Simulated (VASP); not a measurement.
# LuPO4 (I4_1/amd) in VASP: single point with r2SCAN

Aim: the single point of LuPO4 with r2SCAN.

All numbers are computed with VASP 6.6.1; they aren't measurements. Logs are shortened: lines on timing, memory, paths and dates and some standing lists are left out, and cuts for length are marked.

### 1 The cell of the first run

Symmetry: I4_1/amd, No. 141, tetragonal system. The conventional cell has a = 6.705 Å, b = 6.705 Å, c = 5.874 Å, α = 90.00°, β = 90.00°, γ = 90.00°. Lu (site symmetry -4m2) has 8 O at 2.22 to 2.32 Å and 2 P at 2.94 Å within 3.0 Å. P (site symmetry -4m2) has 4 O at 1.53 Å within 2.0 Å. Within 2.0 Å of O (site symmetry m) lie 1 P at 1.53 Å.

### 2 Single point, r2SCAN

Input file POSCAR:

```
LuPO4
1.0
   -3.3524224100      3.3524224100      2.9368442800
    3.3524224100     -3.3524224100      2.9368442800
    3.3524224100      3.3524224100     -2.9368442800
Lu P O
2 2 8
Direct
    0.7500000000      0.2500000000      0.5000000000
    0.0000000000      0.0000000000      0.0000000000
    0.5000000000      0.5000000000      0.0000000000
    0.2500000000      0.7500000000      0.5000000000
    0.5160709146      0.3376078414      0.1784630732
    0.0876078414      0.4091447682      0.3215369268
    0.1591447682      0.3376078414      0.8215369268
    0.0876078414      0.7660709146      0.6784630732
    0.2339290854      0.9123921586      0.3215369268
    0.6623921586      0.4839290854      0.8215369268
    0.5908552318      0.9123921586      0.6784630732
    0.6623921586      0.8408552318      0.1784630732
```

Input file INCAR.step1:

```
  PREC = Accurate
  ENCUT = 520
  ISMEAR = -1
  SIGMA = 0.02
  LREAL = False
  LASPH = True
  NELM = 60
  NBANDS = 66
  GGA = PE
  ALGO = Normal
  EDIFF = 1E-4
  LWAVE = True
  LCHARG = False
```

Input file INCAR.step2:

```
  PREC = Accurate
  ENCUT = 520
  EDIFF = 1E-7
  ISMEAR = -1
  SIGMA = 0.02
  LREAL = False
  LASPH = True
  NELM = 60
  ALGO = Normal
  ISIF = 2
  LWAVE = False
  LCHARG = False
  METAGGA = R2SCAN
  LMIXTAU = True
  NBANDS = 66
  ISTART = 1
```

Input file KPOINTS:

```
Automatic mesh
0
Gamma
  6 6 6
```

Potentials or basis: VASP PAW PBE potentials, release 64 (Lu, P, O).

On the command line:

```
$ cat potpaw_PBE.64/Lu/POTCAR potpaw_PBE.64/P/POTCAR potpaw_PBE.64/O/POTCAR > POTCAR
$ cp INCAR.step1 INCAR
$ mpirun -np 1 vasp_std > vasp.out
$ cp INCAR.step2 INCAR
$ mpirun -np 1 vasp_std > vasp.out
```

OUTCAR:

```text
PREC = Accurate
   ENCUT = 520
   EDIFF = 1E-7
   ISMEAR = -1
   LREAL = False
   LASPH = True
   NELM = 60
   ISIF = 2
   METAGGA = R2SCAN
   ISTART = 1

 ion  position               nearest neighbor table
   1  0.750  0.250  0.500-   5 2.22   7 2.22  10 2.22  12 2.22   6 2.32  11 2.32   8 2.32   9 2.32
                             4 2.94   4 2.94   2 3.66   2 3.66   2 3.66   2 3.66
   2  0.000  0.000  0.000-   6 2.22   8 2.22   9 2.22  11 2.22   7 2.32   5 2.32  12 2.32  10 2.32
                             3 2.94   3 2.94   1 3.66   1 3.66   1 3.66   1 3.66
   3  0.500  0.500  0.000-   5 1.53   7 1.53  10 1.53  12 1.53   2 2.94   2 2.94
   4  0.250  0.750  0.500-   6 1.53   8 1.53   9 1.53  11 1.53   1 2.94   1 2.94
   5  0.516  0.338  0.178-   3 1.53   1 2.22   2 2.32
   6  0.088  0.409  0.322-   4 1.53   2 2.22   1 2.32
   7  0.159  0.338  0.822-   3 1.53   1 2.22   2 2.32
   8  0.088  0.766  0.678-   4 1.53   2 2.22   1 2.32
   9  0.234  0.912  0.322-   4 1.53   2 2.22   1 2.32
  10  0.662  0.484  0.822-   3 1.53   1 2.22   2 2.32
  11  0.591  0.912  0.678-   4 1.53   2 2.22   1 2.32
  12  0.662  0.841  0.178-   3 1.53   1 2.22   2 2.32

  LATTYP: Found a body centered tetragonal cell.
 ALAT       =     6.7048448200
 C/A-ratio  =     0.8760364658

  Lattice vectors:

 A1 = (  -3.3524224100,   3.3524224100,   2.9368442800)
 A2 = (   3.3524224100,  -3.3524224100,   2.9368442800)
 A3 = (   3.3524224100,   3.3524224100,  -2.9368442800)

Analysis of symmetry for initial positions (statically):
=====================================================================
 Subroutine PRICEL returns:
 Original cell was already a primitive cell.

 Routine SETGRP: Setting up the symmetry group for a
 body centered tetragonal supercell.

 Subroutine GETGRP returns: Found 16 space group operations
 (whereof  8 operations were pure point group operations)
 out of a pool of 16 trial point group operations.

The static configuration has the point symmetry D_2d.
 The point group associated with its full space group is D_4h.

Analysis of symmetry for dynamics (positions and initial velocities):
=====================================================================
 Subroutine PRICEL returns:
 Original cell was already a primitive cell.

 Routine SETGRP: Setting up the symmetry group for a
 body centered tetragonal supercell.

 Subroutine GETGRP returns: Found 16 space group operations
 (whereof  8 operations were pure point group operations)
 out of a pool of 16 trial point group operations.

[... 134 lines left out ...]
   EMIN   =  10.00;   EMAX   =-10.00  energy-range for DOS
   EFERMI =   0.00;   METHOD = LEGACY
   ISMEAR =    -1;   SIGMA  =   0.02  broadening in eV -4-tet -1-fermi 0-gaus
   EFERMI_NEDOS =   21; number of points for ismear=-14 and -15
   IALGO  =     38    algorithm
   IMIX   =      4    mixing-type and parameters
     AMIX     =   0.40;   BMIX     =  1.00
     AMIX_MAG =   1.60;   BMIX_MAG =  1.00
  volume/ion in A,a.u.               =      11.00        74.25
  Fermi-wavevector in a.u.,A,eV,Ry     =   1.531076  2.893313 31.894673  2.344192
  Thomas-Fermi vector in A             =   2.638470
   LORBIT       =      0    0 simple, 1 ext, 2 COOP (PROOUT), +10 PAW based schemes
   METAGGA = R2SCAN    functional components
   LHFCALC =     F    Hartree Fock is set to
   AEXX    =    0.0000 exact exchange contribution
   IVDW    =     0    specifies the selected vdW correction
   LEPSILON=     F    determine dielectric tensor
   LRPA    =     F    only Hartree local field effects (RPA)
 non-spin polarized calculation
  energy-cutoff  :      520.00
  volume of cell :      132.03
 maximum number of plane-waves:      3595
 NGX is ok and might be reduce to    42
   NGX = 21   NGY = 21   NGZ = 21

 number of electron     108.0000008 magnetization

 Free energy of the ion-electron system (eV)
  ---------------------------------------------------
  ext. energy  EPLUGINS =         0.00000000
  ---------------------------------------------------
  free energy    TOTEN  =      -181.13889072 eV

  energy without entropy =     -181.13889072  energy(sigma->0) =     -181.13889072

 E-fermi :   2.2957     XC(G=0): -11.9765

 val. band max:        1.8942832315   @ k =   0.0000   0.0000   0.0000
 cond. band min:       9.1113618201   @ k =   0.0000   0.0000   0.0000
 fundamental gap:      7.2170785887
 Fermi energy:         2.2957440673

 k-point     1 :       0.0000    0.0000    0.0000
  band No.  band energies     occupation
      1     -52.3918      2.00000
      2     -52.3793      2.00000
      3     -22.8238      2.00000
      4     -22.8238      2.00000
      5     -22.8139      2.00000
      6     -22.6925      2.00000
[... 1645 lines left out ...]
     65      12.4775      0.00000
     66      13.0182      0.00000

 [... further k-points ...]

------------------------ aborting loop because EDIFF is reached ----------------------------------------

  FORCE on cell =-STRESS in cart. coord.  units (eV):
  Direction    XX          YY          ZZ          XY          YZ          ZX
  --------------------------------------------------------------------------------------
  -------------------------------------------------------------------------------------
  Total        5.5553112      5.5553112      7.6404947      0.0000000      0.0000000      0.0000000
  in kB       67.4156292     67.4156292     92.7200553      0.0000000      0.0000000      0.0000000
  external PRESSURE =      75.8504379 kB  Pullay stress =       0.0000000 kB

 VOLUME and BASIS-vectors are now :
 -----------------------------------------------------------------------------
  energy-cutoff  :      520.00
  volume of cell :      132.03
      direct lattice vectors                 reciprocal lattice vectors
    -3.352422410  3.352422410  2.936844280     0.000000000  0.149145883  0.170250770
     3.352422410 -3.352422410  2.936844280     0.149145883  0.000000000  0.170250770
     3.352422410  3.352422410 -2.936844280     0.149145883  0.149145883  0.000000000

 POSITION                                       TOTAL-FORCE (eV/Angst)
 -----------------------------------------------------------------------------------
     -0.00000      3.35242      1.46842         0.000000     -0.000000     -0.000000
      0.00000      0.00000      0.00000         0.000000     -0.000000     -0.000000
      0.00000      0.00000      2.93684         0.000000     -0.000000     -0.000000
      3.35242     -0.00000      1.46842         0.000000     -0.000000     -0.000000
     -0.00000      1.19657      1.98300         0.000000     -0.124609      0.140333
      2.15586     -0.00000      0.51458         0.124609     -0.000000      0.140333
      3.35242      2.15586     -0.95384         0.000000      0.124609      0.140333
      4.54899      0.00000      0.51458        -0.124609     -0.000000      0.140333
      3.35242     -1.19657      2.42226         0.000000      0.124609     -0.140333
      2.15586      3.35242      0.95384         0.124609      0.000000     -0.140333
      3.35242      1.19657      2.42226         0.000000     -0.124609     -0.140333
      1.19657     -0.00000      3.89069        -0.124609     -0.000000     -0.140333
 -----------------------------------------------------------------------------------
    total drift:                               -0.000000      0.000000      0.000000

  FREE ENERGIE OF THE ION-ELECTRON SYSTEM (eV)
  ---------------------------------------------------
  free  energy   TOTEN  =      -181.1388907186 eV

  energy  without entropy=     -181.1388907186  energy(sigma->0) =     -181.13889072
```

OUTCAR.step1:

```text
PREC = Accurate
   ENCUT = 520
   ISMEAR = -1
   LREAL = False
   LASPH = True
   NELM = 60
[... 1920 lines left out ...]
      2.15586      3.35242      0.95384        -0.319614     -0.000000      0.187546
      3.35242      1.19657      2.42226        -0.000000      0.319614      0.187546
      1.19657     -0.00000      3.89069         0.319614     -0.000000      0.187546
 -----------------------------------------------------------------------------------
    total drift:                               -0.000000      0.000000      0.000000

  FREE ENERGIE OF THE ION-ELECTRON SYSTEM (eV)
  ---------------------------------------------------
  free  energy   TOTEN  =       -94.8358099077 eV

  energy  without entropy=      -94.8358099077  energy(sigma->0) =      -94.83580991
```

OSZICAR.step1:

```text
N       E                     dE             d eps       ncg     rms          rms(c)
DAV:   1     0.128532806755E+04    0.12853E+04   -0.45855E+04  6466   0.505E+03
DAV:   2     0.173792585329E+03   -0.11115E+04   -0.10346E+04  5272   0.931E+02
DAV:   3    -0.806519758113E+02   -0.25444E+03   -0.24737E+03  4532   0.257E+02
DAV:   4    -0.105212960604E+03   -0.24561E+02   -0.24326E+02  5266   0.770E+01
DAV:   5    -0.106699637181E+03   -0.14867E+01   -0.14839E+01  6864   0.162E+01    0.370E+01
DAV:   6    -0.944007388402E+02    0.12299E+02   -0.48399E+01  6288   0.477E+01    0.179E+01
DAV:   7    -0.948481182575E+02   -0.44738E+00   -0.68515E+00  4654   0.103E+01    0.754E+00
DAV:   8    -0.948325514468E+02    0.15567E-01   -0.86715E-01  7042   0.175E+01    0.172E+00
DAV:   9    -0.948299097251E+02    0.26417E-02   -0.23989E-01  6742   0.103E+01    0.450E-01
DAV:  10    -0.948349979937E+02   -0.50883E-02   -0.43257E-02  6450   0.150E+00    0.345E-01
DAV:  11    -0.948355868604E+02   -0.58887E-03   -0.43034E-03  5766   0.160E+00    0.845E-02
DAV:  12    -0.948357783104E+02   -0.19145E-03   -0.26269E-03  5704   0.538E-01    0.340E-02
DAV:  13    -0.948358099077E+02   -0.31597E-04   -0.44626E-04  3910   0.304E-01
   1 F= -.94835810E+02 E0= -.94835810E+02  d E =-.988671E-13
```

It took 23 min on 1 thread of Intel Xeon Platinum 8259CL at 2.50GHz (Skylake/Cascade Lake), shared host; peak memory 0.42 GiB.

What came out:

```yaml
Free_energy: -181.1389 eV
Pressure: 7.6 GPa
Largest_force: 0.188 eV/Å
Band_gap_on_the_k_mesh: 7.22 eV
```

Forces on the atoms (eV/Å):
```
Lu   0.000  0.000  0.000
Lu   0.000  0.000  0.000
P    0.000  0.000  0.000
P    0.000  0.000  0.000
O    0.000 -0.125  0.140
O    0.125  0.000  0.140
O    0.000  0.125  0.140
O   -0.125  0.000  0.140
O    0.000  0.125 -0.140
O    0.125  0.000 -0.140
O    0.000 -0.125 -0.140
O   -0.125  0.000 -0.140
```

Caveat: the cell stands under pressure; the PAW data sets were made with another functional, which shifts forces and pressure a little; spin-orbit coupling is left out, which moves the levels of the heavy elements. A k mesh can miss the band edges.
